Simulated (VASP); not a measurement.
K7Be2As4 (a cell with a defect), 13 atoms in the cell. The cell holds a defect, 13 atoms: a = 5.720 Å, b = 5.720 Å, c = 18.535 Å, α = 107.97°, β = 107.97°, γ = 60.00°. 

| Quantity | Value |
| --- | --- |
| Program | VASP 6.6.1 |
| Task | single point |
| Functional | PBEsol |
| Potentials or basis | VASP PAW PBE potentials, release 64 (Be, K_sv, As) |
| Cutoff | 520 eV |
| k mesh | 3 × 3 × 1 |
| Occupations | methfessel-paxton, width 0.15 eV |
| Spin | no spin polarisation |
| Dipole correction | no |
| Further INCAR settings | ALGO = Fast; EDIFF = 1e-06; NBANDS = 56 |

Potentials or basis: VASP PAW PBE potentials, release 64 (Be, K_sv, As).

The run is started by

```console
$ cat potpaw_PBE.64/Be/POTCAR potpaw_PBE.64/K_sv/POTCAR potpaw_PBE.64/As/POTCAR > POTCAR
$ mpirun -np 1 vasp_std > vasp.out
```

Hardware: 1 thread of Intel(R) Xeon(R) Platinum 8259CL CPU @ 2.50GHz (Skylake/Cascade Lake), on a shared host.

Task: Estimate the wall time of this run.

Result: Wall time 12 min on 1 thread of Intel(R) Xeon(R) Platinum 8259CL CPU @ 2.50GHz (Skylake/Cascade Lake), with other jobs on the host, peak memory 0.71 GiB. Counts: scf iterations 24, k points 5.
